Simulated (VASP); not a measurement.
# TaAs: structure and properties in VASP, part 2 of 2

How well does r2SCAN reproduce what experiment finds for TaAs? The cell is relaxed first, and properties follow on it. The start is a computed cell from the Materials Project.

VASP 6.6.1; r2SCAN; plane waves and PAW (Ta_pv, As).

Still holding for the runs below: The electron count would fill whole bands, but the bands touch or overlap. That can be a semimetal, a small gap that the functional closes or, with several bands partly filled, an ordinary metal.

So far. Step 3 (Single point with fields (r2SCAN)): In this run the pressure is 0.03 GPa, small enough to go on; single stress components reach 0.07 GPa. Step 4 (Band structure (r2SCAN)): There is no gap at this level; the bands overlap by 0.08 eV. Semilocal levels underestimate gaps, so a small one may be lost here. The relaxed cell has a = 3.443, c = 11.731 Å (conventional setting).

### Step 5. Density of states (r2SCAN) (continued)

The density of states has structure finer than the step of the table below, so its rows give means over 0.5 eV, whole bins alone (the curve runs from -12.0 to 4.16 eV). Peaks (eV: height): total -11.75: 5.38, -1.48: 5.60, 3.24: 5.16, 3.90: 4.84; Ta d 2.68: 2.74, 2.97: 2.85, 3.24: 3.19, 3.90: 2.65; As p -5.93: 0.890, -3.43: 1.32, 3.92: 0.361; Ta s -6.35: 0.222, -1.48: 0.132, 2.68: 0.174, 3.76: 0.335; As s -11.75: 3.26.

States under -12.0 eV and over 4.2 eV are left out. Table of density of states by energy, zero at the Fermi level; means over each step; values in states/eV/cell:

| energy (eV) | total | Ta d | As p | Ta s | As s |
| --- | --- | --- | --- | --- | --- |
| -11.5 | 0.593 | 0.0505 | 6.8e-4 | 0.00101 | 0.362 |
| -11.0 | 0 | 0 | 0 | 0 | 0 |
| -10.5 | 0 | 0 | 0 | 0 | 0 |
| -10.0 | 0 | 0 | 0 | 0 | 0 |
| -9.5 | 0 | 0 | 0 | 0 | 0 |
| -9.0 | 0 | 0 | 0 | 0 | 0 |
| -8.5 | 0 | 0 | 0 | 0 | 0 |
| -8.0 | 0 | 0 | 0 | 0 | 0 |
| -7.5 | 0.532 | 0.0359 | 0.124 | 0.0766 | 0.0112 |
| -7.0 | 1.14 | 0.111 | 0.276 | 0.130 | 0.0226 |
| -6.5 | 1.95 | 0.245 | 0.489 | 0.175 | 0.0318 |
| -6.0 | 2.56 | 0.413 | 0.654 | 0.143 | 0.0404 |
| -5.5 | 1.24 | 0.193 | 0.319 | 0.0634 | 0.0365 |
| -5.0 | 1.98 | 0.345 | 0.540 | 0.0611 | 0.0344 |
| -4.5 | 2.41 | 0.467 | 0.658 | 0.0536 | 0.0361 |
| -4.0 | 2.49 | 0.580 | 0.673 | 0.0363 | 0.0263 |
| -3.5 | 3.51 | 0.934 | 0.995 | 0.0355 | 0.0139 |
| -3.0 | 3.26 | 0.975 | 0.884 | 0.0222 | 0.00950 |
| -2.5 | 2.32 | 0.811 | 0.557 | 0.0128 | 0.00439 |
| -2.0 | 1.27 | 0.533 | 0.195 | 0.00610 | 0.00255 |
| -1.5 | 3.21 | 1.48 | 0.205 | 0.0437 | 0.00414 |
| -1.0 | 3.01 | 1.47 | 0.173 | 0.0261 | 0.00454 |
| -0.5 | 0.971 | 0.539 | 0.0879 | 0.00483 | 0.00324 |
| 0.0 | 0.333 | 0.214 | 0.0150 | 9.9e-4 | 7.7e-4 |
| 0.5 | 1.69 | 1.09 | 0.0806 | 0.00527 | 0.00581 |
| 1.0 | 1.83 | 1.22 | 0.0840 | 0.00757 | 0.00781 |
| 1.5 | 2.59 | 1.76 | 0.109 | 0.0228 | 0.0180 |
| 2.0 | 2.60 | 1.73 | 0.137 | 0.0356 | 0.0400 |
| 2.5 | 3.63 | 2.32 | 0.183 | 0.128 | 0.0924 |
| 3.0 | 4.15 | 2.64 | 0.219 | 0.150 | 0.138 |
| 3.5 | 3.58 | 2.08 | 0.232 | 0.196 | 0.179 |

The finer mesh and the other smearing move the Fermi level by +0.03 eV from the 11×11×11 run, a small shift, which tests the Fermi level alone. Of the states within 0.3 eV of the Fermi level, the largest shares in the PAW spheres are Ta d 64 %. The rest lies in smaller channels or between the spheres.

### Step 6. Zone-centre phonons (r2SCAN)

Zone-centre modes test whether the atoms sit at a minimum within this cell. IBRION = 6 takes the force constants from differences of forces between displaced cells, so the forces must be tight.

Contents of INCAR:

```
SYSTEM = TaAs
PREC = Accurate
ENCUT = 400
EDIFF = 1E-08
NELM = 100
ISMEAR = 1
SIGMA = 0.2
LREAL = .FALSE.
ALGO = Normal
METAGGA = R2SCAN
LASPH = .TRUE.
NBANDS = 22
LORBIT = 11
LWAVE = .FALSE.
LCHARG = .FALSE.
KPAR = 4
IBRION = 6
NFREE = 2
POTIM = 0.015
ISIF = 2
NSW = 1
```

Contents of POSCAR:

```
TaAs
1.0
   -1.7216690519      1.7216690519      5.8653217915
    1.7216690519     -1.7216690519      5.8653217915
    1.7216690519      1.7216690519     -5.8653217915
Ta As
2 2
Direct
    0.4999798147      0.9999798147      0.5000000000
    0.7499798147      0.7499798147      0.0000000000
    0.0826196053      0.5826196053      0.5000000000
    0.3326196053      0.3326196053      0.0000000000
```

Contents of KPOINTS:

```
Automatic mesh
0
Gamma
16 16 16
0 0 0
```

The projector-augmented-wave data sets are Ta_pv and As (PBE family, release 64).

Started as:

```sh
mpirun -np 4 vasp_std
```

Wall time 51 min (4 MPI ranks of Intel Xeon 6975P-C (Granite Rapids), shared host).

The run was stopped at its time limit, by a STOPCAR file.

More ranks or a longer limit might have been enough; this was not tried.

### Step 7. Field gradients at the nuclei (r2SCAN)

Field gradients probe how far the charge around each nucleus departs from cubic symmetry; LASPH keeps the non-spherical terms inside the spheres.

Contents of INCAR:

```
SYSTEM = TaAs
PREC = Accurate
ENCUT = 400
EDIFF = 1E-07
NELM = 100
ISMEAR = 0
SIGMA = 0.05
LREAL = .FALSE.
ALGO = Normal
METAGGA = R2SCAN
LASPH = .TRUE.
NBANDS = 22
LORBIT = 11
LWAVE = .FALSE.
LCHARG = .FALSE.
KPAR = 4
LEFG = .TRUE.
```

POSCAR is that of step 6.

Contents of KPOINTS:

```
Automatic mesh
0
Gamma
11 11 11
0 0 0
```

Started as:

```sh
mpirun -np 4 vasp_std
```

The job ended after 3 min (4 MPI ranks; peak memory 1.4 GiB; 12 min of CPU time).

This step gave:

| Property | Result |
| --- | --- |
| bands | 22 |
| irreducible k-points | 126 |
| free energy (TOTEN) | -129.0828 eV |
| Fermi energy | 6.934 eV |
| pressure | 0.03219 GPa |

Electric field gradients, by row:

| atom | Vxx (V/Å²) | Vyy (V/Å²) | Vzz (V/Å²) | asymmetry |
| --- | --- | --- | --- | --- |
| Ta1 | 13.04 | 7.483 | -20.53 | 0.271 |
| Ta2 | 13.04 | 7.483 | -20.53 | 0.271 |
| As3 | -13.56 | -5.546 | 19.11 | 0.419 |
| As4 | -13.56 | -5.546 | 19.11 | 0.419 |

The largest gradient, -20.53 V/Å², sits on Ta1 and like sites; times the quadrupole moment of a nucleus that has one, it gives the coupling that NMR and NQR see.

### Step 8. Bands along the symmetry lines (r2SCAN) with a changed input

The mesh alone shows little of the dispersion and can miss band extrema, so KPOINTS_OPT adds a path through the symmetry points after the self-consistent cycle. Some settings are moved from the usual, to see what they do.

Contents of INCAR:

```
SYSTEM = TaAs
PREC = Accurate
ENCUT = 400
EDIFF = 1E-06
NELM = 100
ISMEAR = 0
SIGMA = 0.05
LREAL = .FALSE.
ALGO = Normal
METAGGA = R2SCAN
LASPH = .TRUE.
NBANDS = 30
LORBIT = 11
LWAVE = .FALSE.
LCHARG = .FALSE.
KPAR = 4
NELMIN = 8
```

POSCAR is that of step 7.

Contents of KPOINTS:

```
Automatic mesh
0
Gamma
4 4 4
0 0 0
```

Contents of KPOINTS_OPT:

```
Line mode
16
Line-mode
Reciprocal
  0.00000000   0.00000000   0.00000000 GAMMA
  0.00000000   0.00000000   0.50000000 X

  0.00000000   0.00000000   0.50000000 X
 -0.04308099   0.04308099   0.50000000 Y

 -0.04308099   0.04308099   0.50000000 Y
 -0.27154049   0.27154049   0.27154049 S

 -0.27154049   0.27154049   0.27154049 S
  0.00000000   0.00000000   0.00000000 GAMMA

  0.00000000   0.00000000   0.00000000 GAMMA
  0.50000000   0.50000000  -0.50000000 Z

  0.50000000   0.50000000  -0.50000000 Z
  0.27154049   0.72845951  -0.27154049 S1

  0.27154049   0.72845951  -0.27154049 S1
  0.00000000   0.50000000   0.00000000 N

  0.00000000   0.50000000   0.00000000 N
  0.25000000   0.25000000   0.25000000 P

  0.25000000   0.25000000   0.25000000 P
  0.50000000   0.50000000  -0.04308099 Y1

  0.50000000   0.50000000  -0.04308099 Y1
  0.50000000   0.50000000  -0.50000000 Z

  0.00000000   0.00000000   0.50000000 X
  0.25000000   0.25000000   0.25000000 P
```

Started as:

```sh
mpirun -np 4 vasp_std
```

It took 3.6 min on 4 MPI ranks; peak memory 1.1 GiB.

The run converged; its settings lie outside those of the reference runs, so its numbers are set aside.

Against the sound run on this cell (band structure (r2SCAN)) the energy at zero smearing moves by +41.6 meV an atom and the pressure by +0.59 GPa.

Settings moved from the usual: NELMIN = 8 and k-mesh = 4×4×4. KPOINTS differs too.

The mesh holds 13 irreducible points against 126. NELMIN acts on the way to self-consistency or on speed; a fully converged result doesn't depend on them, though slow mixing can meet EDIFF with the stress still off.

### Step 9. Results

```yaml
relaxed_volume: 17.39 Å³/atom
relaxed_conventional_cell_a_b_c: 3.443, 3.443, 11.731 Å
space_group_after_relaxing_within_0p02_a: I4_1md (No. 109)
band_gap: none; bands overlap by 0.08 eV
dos_at_the_fermi_level: 0.0184 states/eV/cell
largest_field_gradient_vzz: -20.53 V/Å² on Ta1
```

What this shows: With r2SCAN, TaAs relaxes to 17.39 Å³/atom in space group I4_1md (held by the symmetry of the run) and has bands that overlap by only 0.08 eV (a semimetal, or a small gap that this level closes). Not obtained: zone-centre phonons (r2SCAN), because the run hit its time limit. Band structure (r2SCAN): Of the bands kept, 2 cross the Fermi level on this path. Spin-orbit coupling is left out, and with elements this heavy it would split and shift bands near the Fermi level. No search among competing phases was made, and a listed structure need not be the one stable at ambient conditions. All values are for a static lattice at zero temperature.

Comparison with the measured values:

| quantity | measured | r2SCAN |
| --- | --- | --- |
| lattice constant a (Å) | 3.43349 | 3.443 (+0.3 %) |
| lattice constant c (Å) | 11.633 | 11.731 (+0.8 %) |

Measured values from arxiv:2307.16009 (2023).

Verdict: The lattice constant a is off by +0.3 %: good agreement. The lattice constant c is off by +0.8 %: fair agreement. The grades are ours: good and fair within 0.7 and 1.5 % for the lattice constant a and 0.8 and 2 % for the lattice constant c. Zero-point motion and thermal expansion (measured at up to 80 K) are not in the computed lattice constants.

[Lines on the potential files, build, host, timing and source positions are cut from VASP's logs without a mark.]

[Logs are printed without paths, hosts, clocks, repeated set-up lines and the standing remarks that a program may print on its own settings, such as how far it seeks lower states.]

[Hosts, paths, dates, database ids (printed as entryN), source tags and the programs' standing remarks are cut or masked in the printed files.]

[A measured line is paired with the nearest computed mode of its activity, which favours agreement.]

[In band tables of VASP the shares of atoms and orbitals are scaled to a sum of 1 inside the atoms' spheres.]
